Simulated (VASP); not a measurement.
# G0W0 gap of SnO2 (Cassiterite) against strain

Wanted: the deformation potential of the gap of SnO2 (Cassiterite), from G0W0. The cell is of the rutile type, one of the forms listed for this formula. The start is a cell from a database of measured crystal structures.

Calculated with VASP 6.6.1; PBE; plane waves and PAW (Sn_d, O), in the first sound run; inputs show where later runs differ.

## 1. Set-up

It takes space group P4_2/mnm (No. 136, tetragonal). Conventional cell: a = 4.738 Å, b = 4.738 Å, c = 3.187 Å, α = 90.00°, β = 90.00°, γ = 90.00°. Sn has 6 O at 2.05 to 2.06 Å nearest. Nearest to O lie 3 Sn at 2.05 to 2.06 Å. Farther neighbours and most contacts between anions are not listed.

Coordinates:

```xyz
6
Lattice="4.7380 0.0000 0.0000 0.0000 4.7380 0.0000 0.0000 0.0000 3.1865" Properties=species:S:1:pos:R:3 pbc="T T T"
Sn    2.3690    2.3690    1.5933
Sn    0.0000    0.0000    0.0000
O     3.8240    0.9140    1.5933
O     3.2830    3.2830    0.0000
O     0.9140    3.8240    1.5933
O     1.4550    1.4550    0.0000
```

## 2. Relaxation

The atoms are relaxed first inside the given cell, which is kept (ISIF = 2), since band edges depend on the positions.

The input, INCAR:

```
SYSTEM = SnO2
PREC = Accurate
ENCUT = 520
EDIFF = 1E-06
NELM = 100
ISMEAR = 0
SIGMA = 0.05
LREAL = .FALSE.
ALGO = Normal
GGA = PE
NBANDS = 32
LWAVE = .FALSE.
LCHARG = .FALSE.
KPAR = 8
IBRION = 2
NSW = 60
ISIF = 2
EDIFFG = -0.01
```

The input, POSCAR:

```
SnO2
1.0
    4.7380000000      0.0000000000      0.0000000000
    0.0000000000      4.7380000000      0.0000000000
    0.0000000000      0.0000000000      3.1865000000
Sn O
2 4
Direct
    0.5000000000      0.5000000000      0.5000000000
    0.0000000000      0.0000000000      0.0000000000
    0.8071000000      0.1929000000      0.5000000000
    0.6929000000      0.6929000000      0.0000000000
    0.1929000000      0.8071000000      0.5000000000
    0.3071000000      0.3071000000      0.0000000000
```

The input, KPOINTS:

```
Automatic mesh
0
Gamma
5 5 6
0 0 0
```

PAW data sets: Sn_d and O (PBE family, release 64).

Launch:

```sh
$ mpirun -np 8 vasp_std
```

The log of the run:

```text
[banner, memory and clock lines left out]
running    8 mpi-ranks, on    1 nodes
 distrk:  each k-point on    1 cores,    8 groups
 distr:  one band on    1 cores,    1 groups

 POSCAR found type information on POSCAR SnO
 POSCAR found :  2 types and       6 ions
|                                                                             |
|           W    W    AA    RRRRR   N    N  II  N    N   GGGG   !!!           |
|           W    W   A  A   R    R  NN   N  II  NN   N  G    G  !!!           |
|           W    W  A    A  R    R  N N  N  II  N N  N  G       !!!           |
|           W WW W  AAAAAA  RRRRR   N  N N  II  N  N N  G  GGG   !            |
|           WW  WW  A    A  R   R   N   NN  II  N   NN  G    G                |
|           W    W  A    A  R    R  N    N  II  N    N   GGGG   !!!           |
|                                                                             |
|     For optimal performance we recommend to set                             |
|       NCORE = 2 up to number-of-cores-per-socket                            |
|     NCORE specifies how many cores store one orbital (NPAR=cpu/NCORE).      |
|     This setting can greatly improve the performance of VASP for DFT.       |
|     The default, NCORE=1 might be grossly inefficient on modern             |
|     multi-core architectures or massively parallel machines. Do your        |
|     Unfortunately you need to use the default for GW and RPA                |
|     calculations (for HF NCORE is supported but not extensively tested      |
|     yet).                                                                   |
|                                                                             |

 LDA part: xc-table for (Slater+PW92), standard interpolation
 POSCAR, INCAR and KPOINTS ok, starting setup
 FFT: planning ... GRIDC
 FFT: planning ... GRID_SOFT
 FFT: planning ... GRID
 WAVECAR not read
 entering main loop
       N       E                     dE             d eps       ncg     rms          rms(c)
DAV:   1     0.653108359265E+03    0.65311E+03   -0.26285E+04  1672   0.255E+03
DAV:   2     0.557041837578E+02   -0.59740E+03   -0.57113E+03  1736   0.679E+02
DAV:   3    -0.385432115475E+02   -0.94247E+02   -0.92129E+02  1760   0.221E+02
DAV:   4    -0.432762301508E+02   -0.47330E+01   -0.47128E+01  1872   0.547E+01
DAV:   5    -0.434152410061E+02   -0.13901E+00   -0.13896E+00  1904   0.967E+00    0.161E+01
DAV:   6    -0.370486122996E+02    0.63666E+01   -0.22689E+01  2480   0.695E+01    0.604E+00
DAV:   7    -0.371818239662E+02   -0.13321E+00   -0.22148E+00  1800   0.853E+00    0.329E+00
DAV:   8    -0.371637230320E+02    0.18101E-01   -0.24817E-01  2160   0.535E+00    0.749E-01
DAV:   9    -0.371520520349E+02    0.11671E-01   -0.66173E-02  2440   0.392E+00    0.140E-01
DAV:  10    -0.371526882443E+02   -0.63621E-03   -0.48218E-03  1992   0.579E-01    0.546E-02
DAV:  11    -0.371528223026E+02   -0.13406E-03   -0.26390E-04  2088   0.135E-01    0.165E-02
DAV:  12    -0.371528255131E+02   -0.32105E-05   -0.24496E-05  2104   0.444E-02    0.128E-02
DAV:  13    -0.371528223539E+02    0.31592E-05   -0.12307E-05  1968   0.498E-02    0.171E-03
DAV:  14    -0.371528220915E+02    0.26243E-06   -0.14482E-06  1312   0.901E-03
   1 F= -.37152822E+02 E0= -.37152822E+02  d E =-.371528E+02
 curvature:   0.00 expect dE= 0.000E+00 dE for cont linesearch  0.000E+00
 trial: gam= 0.00000 g(F)=  0.165E-01 g(S)=  0.000E+00 ort = 0.000E+00 (trialstep = 0.100E+01)
 search vector abs. value=  0.165E-01
 bond charge predicted
       N       E                     dE             d eps       ncg     rms          rms(c)
DAV:   1    -0.371490920957E+02    0.37303E-02   -0.43694E+00  1704   0.119E+01    0.445E-01
DAV:   2    -0.371604321000E+02   -0.11340E-01   -0.12380E-01  1888   0.231E+00    0.185E-01
DAV:   3    -0.371598280181E+02    0.60408E-03   -0.18386E-03  1920   0.350E-01    0.113E-01
DAV:   4    -0.371595081853E+02    0.31983E-03   -0.10756E-03  2280   0.294E-01    0.196E-02
DAV:   5    -0.371595409786E+02   -0.32793E-04   -0.32882E-04  1728   0.117E-01    0.143E-02
DAV:   6    -0.371595412708E+02   -0.29222E-06   -0.41153E-06  1816   0.212E-02
   2 F= -.37159541E+02 E0= -.37159541E+02  d E =-.671918E-02
 trial-energy change:   -0.006719  1 .order   -0.006735   -0.016502    0.003032
 step:   0.8448(harm=  0.8448)  dis= 0.00843  next Energy=   -37.159792 (dE=-0.697E-02)
 bond charge predicted
       N       E                     dE             d eps       ncg     rms          rms(c)
DAV:   1    -0.371595250843E+02    0.15894E-04   -0.10483E-01  1712   0.185E+00    0.685E-02
DAV:   2    -0.371597929611E+02   -0.26788E-03   -0.29145E-03  1888   0.355E-01    0.287E-02
DAV:   3    -0.371597786821E+02    0.14279E-04   -0.42657E-05  1840   0.519E-02    0.175E-02
DAV:   4    -0.371597713289E+02    0.73532E-05   -0.24894E-05  1832   0.456E-02    0.304E-03
DAV:   5    -0.371597721107E+02   -0.78177E-06   -0.83336E-06  1720   0.197E-02
   3 F= -.37159772E+02 E0= -.37159772E+02  d E =-.695002E-02
 curvature:  -0.42 expect dE=-0.278E-08 dE for cont linesearch -0.278E-08
 trial: gam=-0.00063 g(F)=  0.658E-08 g(S)=  0.000E+00 ort = 0.104E-04 (trialstep = 0.969E+00)
 search vector abs. value=  0.100E-09
 reached required accuracy - stopping structural energy minimisation
```

Elapsed: 10 s, on 8 MPI ranks of Intel Xeon 6975P-C (Granite Rapids), shared host; peak memory 1.6 GiB; 73 s of CPU time.

The logs omit lines about the potential files and the build; timing stands in the text.

Parts of OUTCAR (step 2):

```text
ion  position               nearest neighbor table
   1  0.500  0.500  0.500-   4 2.05   6 2.05   4 2.05   6 2.05   5 2.06   3 2.06   2 3.71   2 3.71
                             2 3.71   2 3.71   2 3.71   2 3.71   2 3.71   2 3.71
   2  0.000  0.000  0.000-   3 2.05   5 2.05   3 2.05   5 2.05   4 2.06   6 2.06   1 3.71   1 3.71
                             1 3.71   1 3.71   1 3.71   1 3.71   1 3.71   1 3.71
   3  0.807  0.193  0.500-   2 2.05   2 2.05   1 2.06
   4  0.693  0.693  0.000-   1 2.05   1 2.05   2 2.06
   5  0.193  0.807  0.500-   2 2.05   2 2.05   1 2.06
   6  0.307  0.307  0.000-   1 2.05   1 2.05   2 2.06

  LATTYP: Found a simple tetragonal cell.
 ALAT       =     4.7380000000
 C/A-ratio  =     0.6725411566

 Subroutine GETGRP returns: Found 16 space group operations
 (whereof  8 operations were pure point group operations)

The static configuration has the point symmetry D_2h.
 The point group associated with its full space group is D_4h.

 Found     24 irreducible k-points:

   k-points           NKPTS =     24   k-points in BZ     NKDIM =     24   number of bands    NBANDS=     32

   dimension x,y,z NGX =    36 NGY =   36 NGZ =   24
   dimension x,y,z NGXF=    72 NGYF=   72 NGZF=   48

   ENCUT  =  520.0 eV  38.22 Ry    6.18 a.u.   8.81  8.81  5.92*2*pi/ulx,y,z

   NELECT =      52.0000    total number of electrons

 k-points in reciprocal lattice and weights: Automatic mesh
   0.00000000  0.00000000  0.00000000       0.007
   0.20000000  0.00000000  0.00000000       0.027
   0.40000000  0.00000000  0.00000000       0.027
   0.20000000  0.20000000  0.00000000       0.027
   0.40000000  0.20000000  0.00000000       0.053
   0.40000000  0.40000000  0.00000000       0.027
   0.00000000  0.00000000  0.16666667       0.013
   0.20000000  0.00000000  0.16666667       0.053
   0.40000000  0.00000000  0.16666667       0.053
[...]
0.40000000  0.20000000  0.50000000       0.053
   0.40000000  0.40000000  0.50000000       0.027

 average (electrostatic) potential at core
       1 -99.3014       2 -99.3014       3 -67.8013       4 -67.8013       5 -67.8013
       6 -67.8013

 E-fermi :   6.3868

 k-point     1 :       0.0000    0.0000    0.0000
  band No.  band energies     occupation
    ...
     22       4.9050      2.00000
     23       4.9050      2.00000
     24       5.3667      2.00000
     25       5.3667      2.00000
     26       6.1602      2.00000
     27       7.3820      0.00000
     28      12.3560      0.00000
     29      12.4730      0.00000
     30      12.4730      0.00000
     31      16.5725      0.00000
    ...

 k-point     2 :       0.2000    0.0000    0.0000
  band No.  band energies     occupation
    ...
     22       4.6630      2.00000
     23       4.9150      2.00000
     24       4.9361      2.00000
     25       5.3954      2.00000
     26       5.9639      2.00000
     27       8.3104      0.00000
     28      12.0065      0.00000
     29      12.6578      0.00000
     30      12.8325      0.00000
     31      16.9186      0.00000
    ...

 k-point     3 :       0.4000    0.0000    0.0000
  band No.  band energies     occupation
    ...
     22       4.4115      2.00000
     23       4.9382      2.00000
     24       4.9542      2.00000
     25       5.4687      2.00000
     26       5.6214      2.00000
     27       9.8551      0.00000
     28      11.2046      0.00000
     29      13.1161      0.00000
     30      13.2391      0.00000
     31      17.1569      0.00000
    ...

  Total        4.7018449      4.7018449      5.8175561      0.0000000      0.0000000      0.0000000
  in kB      105.3112683    105.3112683    130.3008131      0.0000000      0.0000000      0.0000000
  external PRESSURE =     113.6411166 kB  Pullay stress =       0.0000000 kB

  energy-cutoff  :      520.00
  volume of cell :       71.53
      direct lattice vectors                 reciprocal lattice vectors
     4.738000000  0.000000000  0.000000000     0.211059519  0.000000000  0.000000000
     0.000000000  4.738000000  0.000000000     0.000000000  0.211059519  0.000000000
     0.000000000  0.000000000  3.186500000     0.000000000  0.000000000  0.313823945

 POSITION                                       TOTAL-FORCE (eV/Angst)
 -----------------------------------------------------------------------------------
      2.36900      2.36900      1.59325         0.000000      0.000000      0.000000
      0.00000      0.00000      0.00000         0.000000      0.000000      0.000000
      3.81561      0.92239      1.59325        -0.000131      0.000131      0.000000
      3.29139      3.29139      0.00000         0.000131      0.000131      0.000000
      0.92239      3.81561      1.59325         0.000131     -0.000131      0.000000
      1.44661      1.44661      0.00000        -0.000131     -0.000131      0.000000
 -----------------------------------------------------------------------------------
    total drift:                                0.000000      0.000000      0.000000

  FREE ENERGIE OF THE ION-ELECTRON SYSTEM (eV)
  ---------------------------------------------------
  free  energy   TOTEN  =       -37.1597721107 eV

  energy  without entropy=      -37.1597721107  energy(sigma->0) =      -37.15977211

 reached required accuracy - stopping structural energy minimisation

[... 3 further parts left out ...]
```

CONTCAR:

```
SnO2
   1.00000000000000
     4.7380000000000004    0.0000000000000000    0.0000000000000000
     0.0000000000000000    4.7380000000000004    0.0000000000000000
     0.0000000000000000    0.0000000000000000    3.1865000000000001
  Sn              O
     2     4
Direct
     0.5000000000000000    0.5000000000000000    0.5000000000000000
     0.0000000000000000    0.0000000000000000    0.0000000000000000
     0.8053213668124534    0.1946786331875466    0.5000000000000000
     0.6946786331875466    0.6946786331875466    0.0000000000000000
     0.1946786331875466    0.8053213668124534    0.5000000000000000
     0.3053213668124534    0.3053213668124534    0.0000000000000000
```

The run keeps the 16 symmetry operations of its start, so it cannot find a distortion of lower symmetry.

The steps of the relaxation:

```tsv
step	energy less that of the first step (eV)	largest force (eV/Å)
1	0.0000	0.2924
2	-0.0067	0.0537
3	-0.0069	0.0002
```

The atoms that moved most (Å):

```tsv
atom	dx	dy	dz	length
O3	-0.008	0.008	0.000	0.012
O4	0.008	0.008	0.000	0.012
O5	0.008	-0.008	0.000	0.012
O6	-0.008	-0.008	0.000	0.012
```

The relaxed structure:

```xyz
6
Lattice="4.7380 0.0000 0.0000 0.0000 4.7380 0.0000 0.0000 0.0000 3.1865" Properties=species:S:1:pos:R:3 pbc="T T T"
Sn    2.3690    2.3690    1.5933
Sn    0.0000    0.0000    0.0000
O     3.8156    0.9224    1.5933
O     3.2914    3.2914    0.0000
O     0.9224    3.8156    1.5933
O     1.4466    1.4466    0.0000
```

This step gave:

```yaml
free_energy_toten: -37.16 eV
fermi_energy: 6.387 eV
pressure: 11.36 GPa
```

At PBE, with these data sets, the largest force is down to 1.8e-4 eV/Å.

[end of part 1 of 5]

[Lines on the potential files, build, host, timing and source positions are cut from VASP's logs without a mark.]

[Logs are printed without paths, hosts, clocks, repeated set-up lines and the standing remarks that a program may print on its own settings, such as how far it seeks lower states.]

[Hosts, paths, dates, database ids (printed as entryN), source tags and the programs' standing remarks are cut or masked in the printed files.]

[Pressures printed for these runs are not shown converged in the cutoff: they can be off by several GPa and have the wrong sign.]

[In band tables of VASP the shares of atoms and orbitals are scaled to a sum of 1 inside the atoms' spheres.]
